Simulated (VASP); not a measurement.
# CdSe (Cadmoselite): the relaxed cell at several levels

Which functional gives the lattice of CdSe (Cadmoselite) as experiment finds it, and is a dearer one worth its cost? The levels: PBE, LDA, r2SCAN and PBE + D3(BJ). LASPH is on for some levels and off for others; the table marks which. The start is a cell from a database of measured crystal structures.

Method: PBE; plane waves and PAW (Cd, Se), in the first sound run; inputs show where later runs differ, in VASP 6.6.1.

**Measured values to reproduce.**

“PDFgetX3: A rapid and highly automatable program for processing powder diffraction data into total scattering pair distribution functions” (2012, arxiv:1211.7126) reports for CdSe, wurtzite, by X-ray total scattering PDF refinement (bulk CdSe powder, reprocessed earlier synchrotron data): lattice constant a (hexagonal a, PDFgetX3 refinement) 4.2996 Å [bulk sample; PDF refinement value without reported uncertainty; measurement temperature …]; lattice constant c (hexagonal c, PDFgetX3 refinement) 7.0113 Å [bulk sample; PDF refinement value without reported uncertainty; measurement temperature …].

Most raw output is cut from this account.

The database entry behind the starting cell has ideal inner coordinates that were not refined, so it need not match the best structure at ambient conditions.

## (1) The structure

Before any relaxation, the start is as follows. The structure is hexagonal, space group P6_3mc (No. 186). Conventional cell: a = 4.299 Å, b = 4.299 Å, c = 7.015 Å, α = 90.00°, β = 90.00°, γ = 120.00°. Nearest to Cd lie 4 Se at 2.63 Å. Nearest to Se lie 4 Cd at 2.63 Å. Farther neighbours and most contacts between anions are not listed.

## (2) Relaxation with PBE

The start need not lie at this functional's minimum. ISIF = 3 frees volume, shape and positions, and EDIFFG sets the threshold on forces and stress at which the search stops. PBE, the usual starting point, adds the gradient of the density.

The input, INCAR:

```
SYSTEM = CdSe
PREC = Accurate
ENCUT = 520
EDIFF = 1E-06
NELM = 100
ISMEAR = -1
SIGMA = 0.05
LREAL = .FALSE.
ALGO = Normal
GGA = PE
NBANDS = 24
LORBIT = 11
LWAVE = .FALSE.
LCHARG = .FALSE.
KPAR = 2
IBRION = 2
NSW = 60
ISIF = 3
EDIFFG = -0.01
```

The input, POSCAR:

```
CdSe
1.0
    4.2985000000      0.0000000000      0.0000000000
   -2.1492500000      3.7226101982      0.0000000000
    0.0000000000      0.0000000000      7.0152000000
Cd Se
2 2
Direct
    0.6666666667      0.3333333333      0.0000000000
    0.3333333333      0.6666666667      0.5000000000
    0.6666666667      0.3333333333      0.3750000000
    0.3333333333      0.6666666667      0.8750000000
```

The input, KPOINTS:

```
Automatic mesh
0
Gamma
6 6 3
0 0 0
```

Potentials, in the order of the species: Cd and Se (PBE family, release 64).

The run is started by

```sh
> mpirun -np 2 vasp_std
```

Wall time 19 s (2 MPI ranks of Intel Xeon 6975P-C (Granite Rapids), shared host); peak memory 0.46 GiB.

The gap is read on the k-mesh alone, so it is an upper bound where the band edges lie off the mesh. The run keeps the 12 symmetry operations of its start, so it cannot find a distortion of lower symmetry.

Relaxation path:

```
step  energy less that of the first step (eV)  largest force (eV/Å)  pressure (GPa)  volume (Å³)
   1                                   0.0000                0.0202            3.32       112.25
   2                                  -0.0671                0.0052           -0.81       121.98
   3                                  -0.0730                0.0077           -0.01       119.68
```

| conventional cell, symmetrised | before | after | change |
| --- | --- | --- | --- |
| a (Å) | 4.299 | 4.389 | +2.1 % |
| b (Å) | 4.299 | 4.389 | +2.1 % |
| c (Å) | 7.015 | 7.173 | +2.2 % |
| volume (Å³/atom) | 28.06 | 29.92 | +6.6 % |

Final coordinates:

```cif
data_structure
_symmetry_space_group_name_H-M 'P 1'
_symmetry_Int_Tables_number 1
_cell_length_a 4.3894
_cell_length_b 4.3894
_cell_length_c 7.1727
_cell_angle_alpha 90.000
_cell_angle_beta 90.000
_cell_angle_gamma 120.000
_cell_volume 119.68
loop_
_atom_site_label
_atom_site_type_symbol
_atom_site_fract_x
_atom_site_fract_y
_atom_site_fract_z
_atom_site_occupancy
Cd1 Cd 0.66667 0.33333 0.99989 1
Cd2 Cd 0.33333 0.66667 0.49989 1
Se3 Se 0.66667 0.33333 0.37511 1
Se4 Se 0.33333 0.66667 0.87511 1
```

A gap read on the k-mesh alone can miss the band edges.

This step gave:

| Quantity | Value |
| --- | --- |
| electrons | 36 |
| bands | 24 |
| irreducible k-points | 14 |
| symmetry operations | 12 |
| free energy (TOTEN) | -10.99 eV |
| energy at zero smearing | -10.99 eV |
| Fermi energy | 0.7689 eV |
| pressure | -0.009889 GPa |
| metallic | no |
| valence top at k | 0, 0, 0 |
| conduction bottom at k | 0, 0, 0 |
| least direct gap at k | 0, 0, 0 |
| SCF cycles over all ionic steps | 31 |
| gap on the k-mesh | 0.5242 eV |
| least direct gap on the k-mesh | 0.5242 eV |

It ends with a largest force of 0.008 eV/Å and a pressure of -0.01 GPa. The volume lies +6.6 % from that of the database's start. The conventional cell has a = 4.389 and c = 7.173 Å.

## (3) Relaxation with LDA

This step: LDA; plane waves and PAW (Cd, Se) (VASP 6.6.1).

LDA, the lowest rung, knows the local density alone.

INCAR: that of step 2 with these lines changed.

```diff
@@ -9,3 +9,3 @@
 ALGO = Normal
-GGA = PE
+GGA = CA
 NBANDS = 24
```

POSCAR is that of step 2.

KPOINTS is that of step 2.

The run is started by

```sh
> mpirun -np 2 vasp_std
```

Elapsed: 16 s, on 2 MPI ranks; peak memory 0.39 GiB.

The PAW data sets were made with PBE, though LDA sets exist; this is a small mismatch.

Step by step:

```csv
step,energy less that of the first step (eV),largest force (eV/Å),pressure (GPa),volume (Å³)
1,0.0000,0.0221,-1.31,112.25
2,-0.0096,0.0030,0.56,108.56
3,-0.0113,0.0048,-0.01,109.58
```

| conventional cell, symmetrised | before | after | change |
| --- | --- | --- | --- |
| a (Å) | 4.299 | 4.263 | -0.8 % |
| b (Å) | 4.299 | 4.263 | -0.8 % |
| c (Å) | 7.015 | 6.964 | -0.7 % |
| volume (Å³/atom) | 28.06 | 27.39 | -2.4 % |

Final coordinates:

```xyz
4
Lattice="4.2625 0.0000 0.0000 -2.1313 3.6915 0.0000 0.0000 0.0000 6.9640" Properties=species:S:1:pos:R:3 pbc="T T T"
Cd    2.1313    1.2305   -0.0008
Cd    0.0000    2.4610    3.4812
Se    2.1313    1.2305    2.6123
Se    0.0000    2.4610    6.0942
```

Numbers from this step:

```
free energy (TOTEN)             : -13.59 eV
energy at zero smearing         : -13.59 eV
Fermi energy                    : 1.129 eV
pressure                        : -0.004951 GPa
SCF cycles over all ionic steps : 28
gap on the k-mesh               : 0.4675 eV
least direct gap on the k-mesh  : 0.4675 eV
```

It ends at 27.39 Å³/atom, -2.4 % from the start, with 0.00 GPa left. The conventional cell has a = 4.263 and c = 6.964 Å.

## (4) Relaxation with r2SCAN

This step: r2SCAN; plane waves and PAW (Cd, Se) (VASP 6.6.1).

r2SCAN adds the kinetic-energy density, costs more than a GGA and is run with LASPH.

INCAR: that of step 3 with these lines changed.

```diff
@@ -9,3 +9,4 @@
 ALGO = Normal
-GGA = CA
+METAGGA = R2SCAN
+LASPH = .TRUE.
 NBANDS = 24
```

POSCAR is that of step 3.

KPOINTS is that of step 3.

The run is started by

```sh
> mpirun -np 2 vasp_std
```

Run time: 74 s. Hardware: 2 MPI ranks; peak memory 0.49 GiB.

The PAW data sets were made with PBE, which is usual practice but a small mismatch for other functionals.

Relaxation path:

```csv
step,energy less that of the first step (eV),largest force (eV/Å),pressure (GPa),volume (Å³)
1,0.0000,0.0218,1.83,112.25
2,-0.0176,0.0058,-0.65,117.55
3,-0.0208,0.0098,0.01,116.01
```

```csv
"conventional cell, symmetrised",before,after,change
a (Å),4.299,4.344,+1.1 %
b (Å),4.299,4.344,+1.1 %
c (Å),7.015,7.097,+1.2 %
volume (Å³/atom),28.06,29.00,+3.3 %
```

Final coordinates:

```cif
data_structure
_symmetry_space_group_name_H-M 'P 1'
_symmetry_Int_Tables_number 1
_cell_length_a 4.3445
_cell_length_b 4.3445
_cell_length_c 7.0969
_cell_angle_alpha 90.000
_cell_angle_beta 90.000
_cell_angle_gamma 120.000
_cell_volume 116.01
loop_
_atom_site_label
_atom_site_type_symbol
_atom_site_fract_x
_atom_site_fract_y
_atom_site_fract_z
_atom_site_occupancy
Cd1 Cd 0.66667 0.33333 0.99989 1
Cd2 Cd 0.33333 0.66667 0.49989 1
Se3 Se 0.66667 0.33333 0.37511 1
Se4 Se 0.33333 0.66667 0.87511 1
```

It ends at 29.00 Å³/atom, +3.3 % from the start, with 0.01 GPa left. The conventional cell has a = 4.344 and c = 7.097 Å.

## (5) Relaxation with PBE + D3(BJ)

This step: PBE with D3(BJ); plane waves and PAW (Cd, Se) (VASP 6.6.1).

A dispersion term adds the long-range attraction that semilocal functionals lack. D3 with Becke-Johnson damping keeps a finite attraction at short range.

INCAR: that of step 4 with these lines changed.

```diff
@@ -9,4 +9,4 @@
 ALGO = Normal
-METAGGA = R2SCAN
-LASPH = .TRUE.
+GGA = PE
+IVDW = 12
 NBANDS = 24
```

POSCAR is that of step 4.

KPOINTS is that of step 4.

The run is started by

```sh
> mpirun -np 2 vasp_std
```

Elapsed: 22 s, on 2 MPI ranks; peak memory 0.47 GiB.

The steps of the relaxation:

```csv
step,energy less that of the first step (eV),largest force (eV/Å),pressure (GPa),volume (Å³)
1,0.0000,0.0177,1.24,112.25
2,-0.0094,0.0019,-0.38,115.83
3,-0.0104,0.0023,0.00,114.96
```

```csv
"conventional cell, symmetrised",before,after,change
a (Å),4.299,4.331,+0.7 %
b (Å),4.299,4.331,+0.7 %
c (Å),7.015,7.078,+0.9 %
volume (Å³/atom),28.06,28.74,+2.4 %
```

The relaxed structure:

```
Cd Se
1.0
     4.33072    0.00000    0.00000
    -2.16536    3.75051    0.00000
     0.00000    0.00000    7.07764
Cd Se
2 2
Direct
  0.66667 0.33333 0.99991
  0.33333 0.66667 0.49991
  0.66667 0.33333 0.37509
  0.33333 0.66667 0.87509
```

It ends at 28.74 Å³/atom, +2.4 % from the start, with 0.00 GPa left. The conventional cell has a = 4.331 and c = 7.078 Å. Against plain PBE, the dispersion term moves a by -1.3 % and c by -1.3 %.

## (6) The cells as a table

This step: relaxed cells at several levels; plane waves and PAW (VASP 6.6.1).

This step runs nothing: it gathers the runs above.

Lengths are those of the conventional cell; cost is the wall time of each run, as given at its step, times its ranks, without the set-up around it; LASPH differs between rows, which moves results and costs too. Results by level, by row:

```
       level  volume (Å³/atom)  change from the start (%)  a (Å)  c (Å)  cost (core minutes)  LASPH
         PBE             29.92                        6.6  4.389  7.173                0.627    off
         LDA             27.39                       -2.4  4.263  6.964                0.533    off
      r2SCAN                29                        3.3  4.344  7.097                 2.47     on
PBE + D3(BJ)             28.74                        2.4  4.331  7.078                0.733    off
```

## (7) Results

```json
{
  "volume, PBE": "29.92 Å³/atom",
  "volume, LDA": "27.39 Å³/atom",
  "volume, r2SCAN": "29.00 Å³/atom",
  "volume, PBE + D3(BJ)": "28.74 Å³/atom"
}
```

**Reading.** For CdSe (Cadmoselite) the levels give volumes between 27.39 Å³/atom (LDA) and 29.92 Å³/atom (PBE), a spread of 9.2 %, while the cost of the finished runs spans a factor of 4.6. Within 1 % of experiment on every length: LDA and PBE + D3(BJ). The nearest, LDA, is among the cheap ones. Thermal and zero-point expansion, often some tenths of a per cent in length, bear on this order: with the measured lengths lowered by an assumed 0.4 % the nearest is still LDA. The costs hold the number of ionic steps as well as the price of the functional. Adding D3(BJ) to PBE changes the volume by -3.9 % (a by -1.3 % and c by -1.3 %). Within 0.02 Å all end in space group P6_3mc; the runs can't lower the symmetry of the start. LASPH is on for some levels and off for others, so differences between them are not the functional's alone. Each is a single relaxation on the plane waves of the start cell, so larger changes of volume carry a basis-set error that was not tested here.

Computed beside measured:

| quantity | measured | PBE | LDA | r2SCAN | PBE + D3(BJ) |
| --- | --- | --- | --- | --- | --- |
| lattice constant a (Å) | 4.2996 | 4.389 (+2.1 %) | 4.263 (-0.9 %) | 4.344 (+1.0 %) | 4.331 (+0.7 %) |
| lattice constant c (Å) | 7.0113 | 7.173 (+2.3 %) | 6.964 (-0.7 %) | 7.097 (+1.2 %) | 7.078 (+0.9 %) |

Measured values from arxiv:1211.7126 (2012).

**Verdict.** For the lattice constant a, of the levels listed nearest comes PBE + D3(BJ) (+0.7 %, fair agreement) and farthest PBE (+2.1 %, a clear miss). For the lattice constant c, of the levels listed nearest comes LDA (-0.7 %, good agreement) and farthest PBE (+2.3 %, a clear miss). The grades are ours: good and fair within 0.7 and 1.5 % for the lattice constant a and 0.8 and 2 % for the lattice constant c. For lattice constants the calculation has a static lattice, without zero-point motion or thermal expansion.

[Lines on the potential files, build, host, timing and source positions are cut from VASP's logs without a mark.]

[Logs are printed without paths, hosts, clocks, repeated set-up lines and the standing remarks that a program may print on its own settings, such as how far it seeks lower states.]

[Hosts, paths, dates, database ids (printed as entryN), source tags and the programs' standing remarks are cut or masked in the printed files.]

[A measured line is paired with the nearest computed mode of its activity, which favours agreement.]

[In band tables of VASP the shares of atoms and orbitals are scaled to a sum of 1 inside the atoms' spheres.]
